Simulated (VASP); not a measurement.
# NaPt2 (Fd-3m) in VASP: a series of runs

Runs on NaPt2. Level: r2SCAN. Tasks: single point.

Everything below comes from runs of VASP 6.6.1. Logs are shortened: lines on timing, memory, paths and dates and some standing lists are left out, and cuts for length are marked.

## (1) The cell of the first run

It takes space group Fd-3m (No. 227, cubic). The conventional cell has a = 7.329 Å, b = 7.329 Å, c = 7.329 Å, α = 90.00°, β = 90.00°, γ = 90.00°. Within 4.0 Å of Na (site symmetry -43m) lie 12 Pt at 3.04 Å and 4 Na at 3.17 Å. Pt (site symmetry -3m) has 6 Pt at 2.59 Å and 6 Na at 3.04 Å within 3.4 Å.

## (2) Single point, r2SCAN

Contents of POSCAR:

```
NaPt2
1.0
    0.0000000000      3.6646316327      3.6646316327
    3.6646316327      0.0000000000      3.6646316327
    3.6646316327      3.6646316327      0.0000000000
Na Pt
2 4
Direct
    0.7500000000      0.7500000000      0.7500000000
    0.5000000000      0.5000000000      0.5000000000
    0.1250000000      0.1250000000      0.1250000000
    0.6250000000      0.1250000000      0.1250000000
    0.1250000000      0.1250000000      0.6250000000
    0.1250000000      0.6250000000      0.1250000000
```

Contents of INCAR.step1:

```
ALGO     = Normal         # electronic algorithm
EDIFF    = 1E-4           # SCF threshold, eV
ENCUT    = 520            # plane-wave cutoff, eV
GGA      = PE             # functional
ISMEAR   = 1              # smearing method
LASPH    = True           # aspherical terms in the spheres
LCHARG   = False          # write CHGCAR
LREAL    = False          # projectors in reciprocal space
LWAVE    = True           # write WAVECAR
NBANDS   = 36             # bands
NELM     = 60             # most SCF steps
PREC     = Accurate       # precision mode
SIGMA    = 0.15           # smearing width, eV
```

Contents of INCAR.step2:

```
ALGO     = Normal         # electronic algorithm
EDIFF    = 1E-6           # SCF threshold, eV
ENCUT    = 520            # plane-wave cutoff, eV
ISIF     = 2              # what is computed and relaxed
ISMEAR   = 1              # smearing method
ISTART   = 1            
LASPH    = True           # aspherical terms in the spheres
LCHARG   = False          # write CHGCAR
LMIXTAU  = True         
LREAL    = False          # projectors in reciprocal space
LWAVE    = False          # write WAVECAR
METAGGA  = R2SCAN         # meta-GGA
NBANDS   = 36             # bands
NELM     = 60             # most SCF steps
PREC     = Accurate       # precision mode
SIGMA    = 0.15           # smearing width, eV
```

Contents of KPOINTS:

```
k-points
0
Gamma
  6 6 6
```

Potentials or basis: VASP PAW PBE potentials, release 64 (Na_pv, Pt).

Started as:

```console
$ cat potpaw_PBE.64/Na_pv/POTCAR potpaw_PBE.64/Pt/POTCAR > POTCAR
$ cp INCAR.step1 INCAR
$ mpirun -np 1 vasp_std > vasp.out
$ cp INCAR.step2 INCAR
$ mpirun -np 1 vasp_std > vasp.out
```

OUTCAR:

```text
EDIFF = 1E-6
   ENCUT = 520
   ISIF = 2
   ISMEAR = 1
   ISTART = 1
   LASPH = True
   LREAL = False
   METAGGA = R2SCAN
   NELM = 60
   PREC = Accurate

 ion  position               nearest neighbor table
   1  0.750  0.750  0.750-   4 3.04   5 3.04   6 3.04   3 3.04   3 3.04   6 3.04   3 3.04   4 3.04
                             5 3.04   4 3.04   5 3.04   6 3.04
   2  0.500  0.500  0.500-   3 3.04   3 3.04   4 3.04   5 3.04   6 3.04   5 3.04   3 3.04   4 3.04
                             6 3.04   6 3.04   5 3.04   4 3.04
   3  0.125  0.125  0.125-   4 2.59   5 2.59   6 2.59   5 2.59   6 2.59   4 2.59   2 3.04   1 3.04
                             2 3.04   1 3.04   2 3.04   1 3.04
   4  0.625  0.125  0.125-   3 2.59   5 2.59   6 2.59   3 2.59   5 2.59   6 2.59   1 3.04   2 3.04
                             1 3.04   2 3.04   1 3.04   2 3.04
   5  0.125  0.125  0.625-   3 2.59   3 2.59   4 2.59   6 2.59   6 2.59   4 2.59   1 3.04   2 3.04
                             2 3.04   1 3.04   2 3.04   1 3.04
   6  0.125  0.625  0.125-   3 2.59   5 2.59   3 2.59   4 2.59   5 2.59   4 2.59   1 3.04   2 3.04
                             2 3.04   1 3.04   2 3.04   1 3.04

  LATTYP: Found a face centered cubic cell.
 ALAT       =     7.3292632654

  Lattice vectors:

 A1 = (   0.0000000000,   3.6646316327,   3.6646316327)
 A2 = (   3.6646316327,   0.0000000000,   3.6646316327)
 A3 = (   3.6646316327,   3.6646316327,   0.0000000000)

Analysis of symmetry for initial positions (statically):
=====================================================================
 Subroutine PRICEL returns:
 Original cell was already a primitive cell.

 Routine SETGRP: Setting up the symmetry group for a
 face centered cubic supercell.

 Subroutine GETGRP returns: Found 48 space group operations
 (whereof 24 operations were pure point group operations)
 out of a pool of 48 trial point group operations.

The static configuration has the point symmetry T_d .
 The point group associated with its full space group is O_h .

Analysis of symmetry for dynamics (positions and initial velocities):
=====================================================================
 Subroutine PRICEL returns:
 Original cell was already a primitive cell.

 Routine SETGRP: Setting up the symmetry group for a
 face centered cubic supercell.

 Subroutine GETGRP returns: Found 48 space group operations
 (whereof 24 operations were pure point group operations)
 out of a pool of 48 trial point group operations.

The dynamic configuration has the point symmetry T_d .
 The point group associated with its full space group is O_h .

 Subroutine INISYM returns: Found 48 space group operations
 (whereof 24 operations are pure point group operations),
 and found     1 'primitive' translations

----------------------------------------------------------------------------------------

                                     Primitive cell

  volume of cell :      98.4285

  direct lattice vectors                    reciprocal lattice vectors
     0.000000000  3.664631633  3.664631633    -0.136439361  0.136439361  0.136439361
     3.664631633  0.000000000  3.664631633     0.136439361 -0.136439361  0.136439361
     3.664631633  3.664631633  0.000000000     0.136439361  0.136439361 -0.136439361

  length of vectors
     5.182571756  5.182571756  5.182571756     0.236319906  0.236319906  0.236319906

  position of ions in fractional coordinates (direct lattice)
     0.750000000  0.750000000  0.750000000
     0.500000000  0.500000000  0.500000000
     0.125000000  0.125000000  0.125000000
     0.625000000  0.125000000  0.125000000
     0.125000000  0.125000000  0.625000000
     0.125000000  0.625000000  0.125000000

  ion indices of the primitive-cell ions
   primitive index   ion index
                 1           1
                 2           2
                 3           3
                 4           4
                 5           5
                 6           6

----------------------------------------------------------------------------------------

 KPOINTS: k-points

Automatic generation of k-mesh.
 Grid dimensions read from file:
 generate k-points for:    6    6    6

 Generating k-lattice:

  Cartesian coordinates                     Fractional coordinates (reciprocal lattice)
    -0.022739894  0.022739894  0.022739894     0.166666667  0.000000000  0.000000000
     0.022739894 -0.022739894  0.022739894     0.000000000  0.166666667  0.000000000
     0.022739894  0.022739894 -0.022739894     0.000000000  0.000000000  0.166666667

  Length of vectors
     0.039386651  0.039386651  0.039386651

  Shift w.r.t. Gamma in fractional coordinates (k-lattice)
     0.000000000  0.000000000  0.000000000

 Subroutine IBZKPT returns following result:
 ===========================================

 Found     16 irreducible k-points:

 Following reciprocal coordinates:
            Coordinates               Weight
  0.000000  0.000000  0.000000      1.000000
  0.166667  0.000000  0.000000      8.000000
  0.333333  0.000000  0.000000      8.000000
  0.500000  0.000000  0.000000      4.000000
  0.166667  0.166667  0.000000      6.000000
  0.333333  0.166667  0.000000     24.000000
[... 8 lines left out ...]
 -0.333333  0.333333  0.166667     24.000000
 -0.333333  0.500000  0.166667     12.000000
   k-points           NKPTS =     16   k-points in BZ     NKDIM =     16   number of bands    NBANDS=     36
   number of dos      NEDOS =    301   number of ions     NIONS =      6
   total plane-waves  NPLWV =  64000
   dimension x,y,z NGX =    40 NGY =   40 NGZ =   40
   dimension x,y,z NGXF=    80 NGYF=   80 NGZF=   80
   ions per type =               2   4
   NGX,Y,Z   is equivalent  to a cutoff of  12.83, 12.83, 12.83 a.u.
   NGXF,Y,Z  is equivalent  to a cutoff of  25.66, 25.66, 25.66 a.u.
 SYSTEM =  unknown system
   PREC   = accura    normal or accurate (medium, high low for compatibility)
   ISTART =      1    job   : 0-new  1-cont  2-samecut
   ICHARG =      0    charge: 1-file 2-atom 10-const
   ISPIN  =      1    spin polarized calculation?
   LNONCOLLINEAR =      F non collinear calculations
   LSORBIT =      F    spin-orbit coupling
   LASPH  =      T    aspherical Exc in radial PAW
   ENCUT  =  520.0 eV  38.22 Ry    6.18 a.u.   9.64  9.64  9.64*2*pi/ulx,y,z
[... 6 lines left out ...]
   NFREE  =      0    steps in history (QN), initial steepest desc. (CG)
   ISIF   =      2    stress and relaxation
   ISYM   =      2    0-nonsym 1-usesym 2-fastsym
   POTIM  = 0.5000    time-step for ionic-motion
   TEBEG  =    0.0;   TEEND  =   0.0 temperature during run
   PSTRESS=    0.0 pullay stress
   NELECT =      54.0000    total number of electrons
   NUPDOWN=      -1.0000    fix difference up-down
   EMIN   =  10.00;   EMAX   =-10.00  energy-range for DOS
   EFERMI =   0.00;   METHOD = LEGACY
   ISMEAR =     1;   SIGMA  =   0.15  broadening in eV -4-tet -1-fermi 0-gaus
   EFERMI_NEDOS =   21; number of points for ismear=-14 and -15
   IALGO  =     38    algorithm
   IMIX   =      4    mixing-type and parameters
     AMIX     =   0.40;   BMIX     =  1.00
     AMIX_MAG =   1.60;   BMIX_MAG =  1.00
  volume/ion in A,a.u.               =      16.40       110.70
  Fermi-wavevector in a.u.,A,eV,Ry     =   1.340188  2.532588 24.437481  1.796104
  Thomas-Fermi vector in A             =   2.468521
   LORBIT       =      0    0 simple, 1 ext, 2 COOP (PROOUT), +10 PAW based schemes
   METAGGA = R2SCAN    functional components
   LHFCALC =     F    Hartree Fock is set to
   AEXX    =    0.0000 exact exchange contribution
   IVDW    =     0    specifies the selected vdW correction
   LEPSILON=     F    determine dielectric tensor
   LRPA    =     F    only Hartree local field effects (RPA)
 non-spin polarized calculation
 Methfessel and Paxton  Order N= 1 SIGMA  =   0.15
  energy-cutoff  :      520.00
  volume of cell :       98.43
 maximum number of plane-waves:      2685
 NGX is ok and might be reduce to    40
   NGX = 19   NGY = 19   NGZ = 19

 number of electron      54.0000004 magnetization

 Free energy of the ion-electron system (eV)
  ---------------------------------------------------
  ext. energy  EPLUGINS =         0.00000000
  ---------------------------------------------------
  free energy    TOTEN  =      -215.59194859 eV

  energy without entropy =     -215.59266963  energy(sigma->0) =     -215.59218894

 E-fermi :   7.2019     XC(G=0): -12.4064

 val. band max:        7.0314877196   @ k =  -0.3333   0.3333   0.1667
 cond. band min:       7.2104610532   @ k =   0.3333   0.1667   0.0000
 fundamental gap:      0.1789733336
 Fermi energy:         7.2019278943

 k-point     1 :       0.0000    0.0000    0.0000
  band No.  band energies     occupation
      1     -17.1652      2.00000
      2     -17.1647      2.00000
      3     -17.1647      2.00000
      4     -17.1163      2.00000
      5     -17.1158      2.00000
      6     -17.1158      2.00000
[... 28 lines left out ...]
     35      14.5297      0.00000
     36      14.5298      0.00000

 k-point     2 :       0.1667    0.0000    0.0000
  band No.  band energies     occupation
      1     -17.1663      2.00000
      2     -17.1658      2.00000
      3     -17.1642      2.00000
      4     -17.1174      2.00000
      5     -17.1150      2.00000
      6     -17.1146      2.00000
[... 28 lines left out ...]
     35      14.6938      0.00000
     36      15.5784      0.00000

 k-point     3 :       0.3333    0.0000    0.0000
  band No.  band energies     occupation
      1     -17.1683      2.00000
      2     -17.1678      2.00000
      3     -17.1657      2.00000
      4     -17.1177      2.00000
      5     -17.1127      2.00000
      6     -17.1123      2.00000
[... 28 lines left out ...]
     35      15.2872      0.00000
     36      15.8350      0.00000

 k-point     4 :       0.5000    0.0000    0.0000
  band No.  band energies     occupation
      1     -17.1692      2.00000
      2     -17.1688      2.00000
      3     -17.1678      2.00000
      4     -17.1165      2.00000
      5     -17.1117      2.00000
      6     -17.1112      2.00000
[... 28 lines left out ...]
     35      15.8917      0.00000
     36      15.8919      0.00000

 k-point     5 :       0.1667    0.1667    0.0000
  band No.  band energies     occupation
      1     -17.1678      2.00000
      2     -17.1675      2.00000
      3     -17.1609      2.00000
      4     -17.1207      2.00000
      5     -17.1134      2.00000
      6     -17.1131      2.00000
[... 343 lines left out ...]
 k-point    14 :       0.5000    0.3333    0.1667
  band No.  band energies     occupation
      1     -17.1760      2.00000
      2     -17.1718      2.00000
      3     -17.1527      2.00000
      4     -17.1294      2.00000
      5     -17.1089      2.00000
      6     -17.1066      2.00000
[... 28 lines left out ...]
     35      16.1797      0.00000
     36      16.4058      0.00000

 k-point    15 :      -0.3333    0.3333    0.1667
  band No.  band energies     occupation
      1     -17.1780      2.00000
      2     -17.1732      2.00000
      3     -17.1498      2.00000
      4     -17.1318      2.00000
      5     -17.1078      2.00000
      6     -17.1049      2.00000
[... 28 lines left out ...]
     35      16.1447      0.00000
     36      17.3695      0.00000

 k-point    16 :      -0.3333    0.5000    0.1667
  band No.  band energies     occupation
      1     -17.1766      2.00000
      2     -17.1763      2.00000
      3     -17.1410      2.00000
      4     -17.1410      2.00000
      5     -17.1056      2.00000
      6     -17.1053      2.00000
[... 28 lines left out ...]
     35      18.0993      0.00000
     36      18.0995      0.00000

------------------------ aborting loop because EDIFF is reached ----------------------------------------

  FORCE on cell =-STRESS in cart. coord.  units (eV):
  Direction    XX          YY          ZZ          XY          YZ          ZX
  --------------------------------------------------------------------------------------
  -------------------------------------------------------------------------------------
  Total        7.5147382      7.5147382      7.5147382      0.0000000      0.0000000      0.0000000
  in kB      122.3216867    122.3216867    122.3216867      0.0000000      0.0000000      0.0000000
  external PRESSURE =     122.3216867 kB  Pullay stress =       0.0000000 kB

 VOLUME and BASIS-vectors are now :
 -----------------------------------------------------------------------------
  energy-cutoff  :      520.00
  volume of cell :       98.43
      direct lattice vectors                 reciprocal lattice vectors
     0.000000000  3.664631633  3.664631633    -0.136439361  0.136439361  0.136439361
     3.664631633  0.000000000  3.664631633     0.136439361 -0.136439361  0.136439361
     3.664631633  3.664631633  0.000000000     0.136439361  0.136439361 -0.136439361

 POSITION                                       TOTAL-FORCE (eV/Angst)
 -----------------------------------------------------------------------------------
      5.49695      5.49695      5.49695         0.000000      0.000000      0.000000
      3.66463      3.66463      3.66463        -0.000000     -0.000000     -0.000000
      0.91616      0.91616      0.91616        -0.000000     -0.000000      0.000000
      0.91616      2.74847      2.74847        -0.000000     -0.000000      0.000000
      2.74847      2.74847      0.91616        -0.000000     -0.000000      0.000000
      2.74847      0.91616      2.74847        -0.000000     -0.000000      0.000000
 -----------------------------------------------------------------------------------
    total drift:                                0.000000     -0.000000      0.000000

  FREE ENERGIE OF THE ION-ELECTRON SYSTEM (eV)
  ---------------------------------------------------
  free  energy   TOTEN  =      -215.5919485923 eV

  energy  without entropy=     -215.5926696309  energy(sigma->0) =     -215.59218894
```

Run time: 93 s. Hardware: 1 thread of Intel Xeon 6975P-C (Granite Rapids), shared host; peak memory 0.27 GiB.

Results:

| Item | Value |
| --- | --- |
| Free energy | -215.5919 eV |
| Pressure | 12.2 GPa |
| Band gap on the k mesh | zero (bands 27 and 28 overlap by 2.63 eV) |

Caveat: the cell stands under pressure; the PAW data sets were made with another functional, which shifts forces and pressure a little; spin-orbit coupling is left out, which moves the levels of the heavy elements.

## (3) Single point, r2SCAN

This run uses another cell than the first one, of 16.75 Å³/atom.

Changes to POSCAR since step 2:

```diff
@@ -2,5 +2,5 @@
 1.0
-    0.0000000000      3.6646316327      3.6646316327
-    3.6646316327      0.0000000000      3.6646316327
-    3.6646316327      3.6646316327      0.0000000000
+    0.0000000000      3.6904397480      3.6904397480
+    3.6904397480      0.0000000000      3.6904397480
+    3.6904397480      3.6904397480      0.0000000000
 Na Pt
```

Contents of INCAR.step1:

```
PREC = Accurate
ENCUT = 520
ISMEAR = 1
SIGMA = 0.15
LREAL = F
LASPH = T
NELM = 100
NBANDS = 36
GGA = PE
ALGO = Normal
EDIFF = 1E-4
LWAVE = T
LCHARG = F
```

Contents of INCAR.step2:

```
PREC = Accurate
ENCUT = 520
EDIFF = 1E-7
ISMEAR = 1
SIGMA = 0.15
LREAL = F
LASPH = T
NELM = 100
ALGO = Normal
ISIF = 2
LWAVE = F
LCHARG = F
METAGGA = R2SCAN
LMIXTAU = T
NBANDS = 36
ISTART = 1
```

Contents of KPOINTS:

```
regular mesh
0
Gamma
  6 6 6
```

Potentials or basis: VASP PAW PBE potentials, release 64 (Na_pv, Pt).

Started as:

```console
$ cat potpaw_PBE.64/Na_pv/POTCAR potpaw_PBE.64/Pt/POTCAR > POTCAR
$ cp INCAR.step1 INCAR
$ mpirun -np 1 vasp_std > vasp.out
$ cp INCAR.step2 INCAR
$ mpirun -np 1 vasp_std > vasp.out
```

Wall time 1.8 min (1 thread of Intel Xeon 6975P-C (Granite Rapids), shared host); peak memory 0.27 GiB.

The run converged. Its results:

```
Free energy            : -215.7251 eV
Pressure               : 8.2 GPa
Band gap on the k mesh : zero (bands 27 and 28 overlap by 2.54 eV)
```

Levels at points of the mesh, in eV from the Fermi level:
```
           k point  band 25  band 26  band 27  band 28  band 29  band 30
(0.00, 0.00, 0.00)     1.26     1.43     1.43     1.43     2.04     2.04
(0.50, 0.00, 0.00)    -1.36    -1.05    -1.05     1.43     2.08     3.34
(0.50, 0.50, 0.00)    -1.35    -1.35    -1.11    -1.11     2.53     2.53
```

Caveat: the cell stands under pressure; the PAW data sets were made with another functional, which shifts forces and pressure a little; spin-orbit coupling is left out, which moves the levels of the heavy elements.

## (4) Single point, r2SCAN

This run uses another cell than the first one, of 17.10 Å³/atom.

Changes to POSCAR since step 3:

```diff
@@ -2,5 +2,5 @@
 1.0
-    0.0000000000      3.6904397480      3.6904397480
-    3.6904397480      0.0000000000      3.6904397480
-    3.6904397480      3.6904397480      0.0000000000
+    0.0000000000      3.7158918609      3.7158918609
+    3.7158918609      0.0000000000      3.7158918609
+    3.7158918609      3.7158918609      0.0000000000
 Na Pt
```

Contents of INCAR.step1:

```
  PREC = Accurate
  ENCUT = 520
  ISMEAR = 1
  SIGMA = 0.15
  LREAL = False
  LASPH = True
  NELM = 100
  NBANDS = 36
  GGA = PE
  ALGO = Normal
  EDIFF = 1E-4
  LWAVE = True
  LCHARG = False
```

Contents of INCAR.step2:

```
  PREC = Accurate
  ENCUT = 520
  EDIFF = 1E-7
  ISMEAR = 1
  SIGMA = 0.15
  LREAL = False
  LASPH = True
  NELM = 100
  ALGO = Normal
  ISIF = 2
  LWAVE = False
  LCHARG = False
  METAGGA = R2SCAN
  LMIXTAU = True
  NBANDS = 36
  ISTART = 1
```

KPOINTS is that of step 3.

Started as:

```console
$ cat potpaw_PBE.64/Na_pv/POTCAR potpaw_PBE.64/Pt/POTCAR > POTCAR
$ cp INCAR.step1 INCAR
$ mpirun -np 1 vasp_std > vasp.out
$ cp INCAR.step2 INCAR
$ mpirun -np 1 vasp_std > vasp.out
```

It took 1.9 min on 1 thread of Intel Xeon 6975P-C (Granite Rapids), shared host; peak memory 0.27 GiB.

Results (log left out):

| Item | Value |
| --- | --- |
| Free energy | -215.8088 eV |
| Pressure | 4.7 GPa |
| Band gap on the k mesh | zero (bands 27 and 28 overlap by 2.45 eV) |

Levels at points of the mesh, in eV from the Fermi level:
```tsv
k point	band 23	band 24	band 25	band 26	band 27	band 28	band 29	band 30	band 31	band 32
(0.00, 0.00, 0.00)	-1.03	-1.03	1.25	1.37	1.37	1.37	2.06	2.06	2.06	4.49
(0.50, 0.00, 0.00)	-1.34	-1.34	-1.32	-1.03	-1.03	1.37	2.07	3.33	3.33	5.05
(0.50, 0.50, 0.00)	-2.46	-2.46	-1.31	-1.31	-1.08	-1.08	2.52	2.52	3.20	3.20
```

Caveat: the cell stands under pressure; the PAW data sets were made with another functional, which shifts forces and pressure a little; spin-orbit coupling is left out, which moves the levels of the heavy elements.

## (5) Overview

| cell | gap on the mesh (eV) | pressure (GPa) |
| --- | --- | --- |
| a = 5.183 Å, angles 60.0°, 6 atoms | none | 12.2 |
| a = 5.219 Å, angles 60.0°, 6 atoms | none | 8.2 |
| a = 5.255 Å, angles 60.0°, 6 atoms | none | 4.7 |

Alike in all rows: task single point; level r2SCAN; potentials or basis VASP PAW PBE potentials, release 64 (Na_pv, Pt); no spin polarisation; k mesh 6 × 6 × 6; cutoff (eV) 520; smearing methfessel-paxton 0.15 eV.

Caveats: the cell stands under pressure; the PAW data sets were made with another functional, which shifts forces and pressure a little; spin-orbit coupling is left out, which moves the levels of the heavy elements.

Absolute energies hang on the potentials; compare differences alone.
